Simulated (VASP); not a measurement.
# CeSiPt3 (P4mm) in VASP: single point with PBE

Aim: the single point of CeSiPt3 with PBE.

Program: VASP 6.6.1. These are calculated values, not measurements. Logs are shortened: lines on timing, memory, paths and dates and some standing lists are left out, and cuts for length are marked.

## 1. The cell of the first run

Symmetry: P4mm, No. 99, tetragonal system. Conventional cell: a = 4.073 Å, b = 4.073 Å, c = 5.546 Å, α = 90.00°, β = 90.00°, γ = 90.00°. Ce (site symmetry 4mm) has 12 Pt at 2.98 to 3.47 Å and 4 Si at 3.26 Å within 3.9 Å. Si (site symmetry 4mm) has 5 Pt at 2.31 to 2.40 Å within 3.1 Å. Within 3.2 Å of Pt (site symmetry 2mm) lie 2 Si at 2.40 Å and 6 Pt at 2.82 to 2.88 Å. Within 3.1 Å of Pt (site symmetry 4mm) lie 1 Si at 2.31 Å and 4 Pt at 2.82 Å and 4 Ce at 2.98 Å.

## 2. Single point, PBE, collinear spin, ferromagnetic start

File INCAR:

```
SYSTEM = CeSiPt3
ALGO = Fast
EDIFF = 1E-7
ENCUT = 520
GGA = PE
ISIF = 2
ISMEAR = 0
ISPIN = 2
LASPH = .TRUE.
LCHARG = .FALSE.
LMAXMIX = 6
LORBIT = 11
LREAL = .FALSE.
LWAVE = .FALSE.
MAGMOM = 1 0 0 0 0
NBANDS = 35
NELM = 150
PREC = Accurate
SIGMA = 0.1
```

File KPOINTS:

```
k-points
0
G
  8 8 6
  0 0 0
```

File POSCAR:

```
CeSiPt3
1.0
    4.0727560733      0.0000000000      0.0000000000
    0.0000000000      4.0727560733      0.0000000000
    0.0000000000      0.0000000000      5.5455136501
Ce Si Pt
1 1 3
Direct
    0.5000000000      0.5000000000      0.7300061800
    0.0000000000      0.0000000000      0.0067054635
    0.5000000000      0.0000000000      0.2371812833
    0.0000000000      0.5000000000      0.2371812833
    0.0000000000      0.0000000000      0.5893257799
```

Potentials or basis: VASP PAW PBE potentials, release 64 (Ce, Si, Pt).

The run is started by

```
$ cat potpaw_PBE.64/Ce/POTCAR potpaw_PBE.64/Si/POTCAR potpaw_PBE.64/Pt/POTCAR > POTCAR
$ mpirun -np 1 vasp_std > vasp.out
```

OUTCAR:

```text
SYSTEM = CeSiPt3
   EDIFF = 1E-7
   ENCUT = 520
   GGA = PE
   ISIF = 2
   ISMEAR = 0
   ISPIN = 2
   LASPH = .TRUE.
   LORBIT = 11
   LREAL = .FALSE.
   NELM = 150
   PREC = Accurate

 ion  position               nearest neighbor table
   1  0.500  0.500  0.730-   5 2.98   5 2.98   5 2.98   5 2.98
   2  0.000  0.000  0.007-   5 2.31   4 2.40   3 2.40   4 2.40   3 2.40   5 3.23
   3  0.500  0.000  0.237-   2 2.40   2 2.40   5 2.82   5 2.82   4 2.88   4 2.88   4 2.88   4 2.88

   4  0.000  0.500  0.237-   2 2.40   2 2.40   5 2.82   5 2.82   3 2.88   3 2.88   3 2.88   3 2.88

   5  0.000  0.000  0.589-   2 2.31   3 2.82   4 2.82   4 2.82   3 2.82   1 2.98   1 2.98   1 2.98
                             1 2.98   2 3.23

  LATTYP: Found a simple tetragonal cell.
 ALAT       =     4.0727560733
 C/A-ratio  =     1.3616120264

  Lattice vectors:

 A1 = (   4.0727560733,   0.0000000000,   0.0000000000)
 A2 = (   0.0000000000,   4.0727560733,   0.0000000000)
 A3 = (   0.0000000000,   0.0000000000,   5.5455136501)

Analysis of symmetry for initial positions (statically):
=====================================================================
 Subroutine PRICEL returns:
 Original cell was already a primitive cell.

 Routine SETGRP: Setting up the symmetry group for a
 simple tetragonal supercell.

 Subroutine GETGRP returns: Found  8 space group operations
 (whereof  8 operations were pure point group operations)
 out of a pool of 16 trial point group operations.

The static configuration has the point symmetry C_4v.

Analysis of symmetry for dynamics (positions and initial velocities):
=====================================================================
 Subroutine PRICEL returns:
 Original cell was already a primitive cell.

 Routine SETGRP: Setting up the symmetry group for a
 simple tetragonal supercell.

 Subroutine GETGRP returns: Found  8 space group operations
 (whereof  8 operations were pure point group operations)
 out of a pool of 16 trial point group operations.

The dynamic configuration has the point symmetry C_4v.

Analysis of structural, dynamic, and magnetic symmetry:
=====================================================================
 Subroutine PRICEL returns:
 Original cell was already a primitive cell.

 Routine SETGRP: Setting up the symmetry group for a
 simple tetragonal supercell.

 Subroutine GETGRP returns: Found  8 space group operations
 (whereof  8 operations were pure point group operations)
 out of a pool of 16 trial point group operations.

The overall configuration has the point symmetry C_4v.

[... 132 lines left out ...]
   IVDW    =     0    specifies the selected vdW correction
   LEPSILON=     F    determine dielectric tensor
   LRPA    =     F    only Hartree local field effects (RPA)
 spin polarized calculation
 RMM-DIIS sequential band-by-band and
 Gauss-broadening in eV      SIGMA  =   0.10
  energy-cutoff  :      520.00
  volume of cell :       91.99
 maximum number of plane-waves:      2516
   NGX = 15   NGY = 15   NGZ = 21

 number of electron      45.9999994 magnetization       0.3203024

 Free energy of the ion-electron system (eV)
  ---------------------------------------------------
  ext. energy  EPLUGINS =         0.00000000
  ---------------------------------------------------
  free energy    TOTEN  =       -34.94032400 eV

  energy without entropy =      -34.91399401  energy(sigma->0) =      -34.92715901

 E-fermi :   9.6606     XC(G=0): -11.9843

 val. band max:        9.6575972274   @ k =   0.5000   0.0000   0.1667
 cond. band min:       9.6609924627   @ k =   0.1250   0.0000   0.5000
 fundamental gap:      0.0033952353
 Fermi energy:         9.6606178681

 spin component 1

 k-point     1 :       0.0000    0.0000    0.0000
  band No.  band energies     occupation
      1     -25.0504      1.00000
      2      -7.8472      1.00000
      3      -7.7245      1.00000
      4      -7.7245      1.00000
      5      -1.2775      1.00000
      6       3.3693      1.00000
[... 901 lines left out ...]
     34      13.5733      0.00000
     35      13.9528      0.00000

 [... further k-points ...]

 spin component 2

 k-point     1 :       0.0000    0.0000    0.0000
  band No.  band energies     occupation
      1     -24.9007      1.00000
      2      -7.7247      1.00000
      3      -7.6092      1.00000
      4      -7.6092      1.00000
      5      -1.2740      1.00000
      6       3.3780      1.00000
[... 901 lines left out ...]
     34      13.5921      0.00000
     35      14.0148      0.00000

 [... further k-points ...]
[... 5 lines left out ...]
  --------------------------------------------------------------------------------------
  -------------------------------------------------------------------------------------
  Total       -0.1034444     -0.1034444     -0.1387941      0.0000000      0.0000000      0.0000000
  in kB       -1.8017682     -1.8017682     -2.4174810      0.0000000      0.0000000      0.0000000
  external PRESSURE =      -2.0070058 kB  Pullay stress =       0.0000000 kB

 VOLUME and BASIS-vectors are now :
 -----------------------------------------------------------------------------
  energy-cutoff  :      520.00
  volume of cell :       91.99
      direct lattice vectors                 reciprocal lattice vectors
     4.072756073  0.000000000  0.000000000     0.245533978  0.000000000  0.000000000
     0.000000000  4.072756073  0.000000000     0.000000000  0.245533978  0.000000000
     0.000000000  0.000000000  5.545513650     0.000000000  0.000000000  0.180325947

 POSITION                                       TOTAL-FORCE (eV/Angst)
 -----------------------------------------------------------------------------------
      2.03638      2.03638      4.04826        -0.000000      0.000000     -0.005686
      0.00000      0.00000      0.03719        -0.000000     -0.000000     -0.002116
      2.03638      0.00000      1.31529        -0.000000     -0.000000      0.007501
      0.00000      2.03638      1.31529         0.000000     -0.000000      0.007501
      0.00000      0.00000      3.26811        -0.000000     -0.000000     -0.007200
 -----------------------------------------------------------------------------------
    total drift:                                0.000000     -0.000000     -0.001223

  FREE ENERGIE OF THE ION-ELECTRON SYSTEM (eV)
  ---------------------------------------------------
  free  energy   TOTEN  =       -34.9403240026 eV

  energy  without entropy=      -34.9139940102  energy(sigma->0) =      -34.92715901

 total charge

# of ion       s       p       d       f       tot
--------------------------------------------------
    1        2.044   5.719   0.776   1.032   9.572
    2        0.742   0.895   0.000   0.000   1.638
    3        0.683   0.597   8.079   0.000   9.359
    4        0.683   0.597   8.079   0.000   9.359
    5        0.806   0.569   8.118   0.000   9.493
--------------------------------------------------
tot          4.958   8.378  25.051   1.032  39.420

 magnetization (x)

# of ion       s       p       d       f       tot
--------------------------------------------------
    1       -0.000  -0.001   0.011   0.299   0.308
    2       -0.001  -0.000   0.000   0.000  -0.001
    3       -0.001   0.003  -0.006   0.000  -0.003
    4       -0.001   0.003  -0.006   0.000  -0.003
    5       -0.001   0.005  -0.016   0.000  -0.012
--------------------------------------------------
tot         -0.004   0.010  -0.016   0.299   0.288
```

It took 13 min on 1 thread of Intel Xeon Platinum 8488C (Sapphire Rapids), shared host; peak memory 0.46 GiB.

What came out:

```
Free energy                                           : -34.9403 eV
Pressure                                              : -0.2 GPa
Largest force                                         : 0.008 eV/Å
Net moment                                            : 0.32 μB per cell
Site moments                                          : Ce +0.31; Si -0.00; Pt -0.00, -0.01 (each value once) μB
Valence electrons inside the program's atomic spheres : Ce 9.57; Si 1.64; Pt 9.36, 9.49 (each value once)
```

Forces on the atoms (eV/Å):
```
Ce   0.000  0.000 -0.006
Si   0.000  0.000 -0.002
Pt   0.000  0.000  0.008
Pt   0.000  0.000  0.008
Pt   0.000  0.000 -0.007
```

Levels at points of the mesh, in eV from the Fermi level:
Spin up:
```tsv
k point	band 20	band 21	band 22	band 23	band 24	band 25	band 26	band 27
(0.00, 0.00, 0.00)	-1.63	-1.53	-0.28	-0.24	-0.24	0.05	0.27	0.27
(0.50, 0.00, 0.00)	-2.34	-2.24	-1.31	-0.05	0.05	0.24	0.27	0.30
(0.50, 0.50, 0.00)	-1.86	-1.82	-0.96	-0.33	-0.33	0.23	0.23	0.30
(0.00, 0.00, 0.50)	-1.63	-0.28	0.07	0.13	0.13	0.22	0.36	0.37
(0.50, 0.00, 0.50)	-2.46	-2.37	-1.77	-1.21	0.16	0.24	0.25	0.32
(0.50, 0.50, 0.50)	-1.81	-1.73	-0.44	-0.44	-0.04	0.21	0.21	0.23
```
Spin down:
```tsv
k point	band 21	band 22	band 23	band 24	band 25	band 26
(0.00, 0.00, 0.00)	-1.53	-0.28	-0.16	-0.16	0.30	0.48
(0.50, 0.00, 0.00)	-2.24	-1.25	0.10	0.15	0.38	0.48
(0.50, 0.50, 0.00)	-1.82	-0.94	-0.27	-0.27	0.40	0.40
(0.00, 0.00, 0.50)	-0.28	0.10	0.31	0.31	0.49	0.49
(0.50, 0.00, 0.50)	-2.37	-1.75	-1.20	0.37	0.37	0.45
(0.50, 0.50, 0.50)	-1.73	-0.42	-0.42	0.03	0.36	0.36
```

Caveat: the magnetic or orbital state may not be the lowest; spin-orbit coupling is left out, which moves the levels of the heavy elements; semilocal functionals describe open f shells poorly, which spoils levels, moments and volumes. The state reached can hang on the start; a lower one may exist.
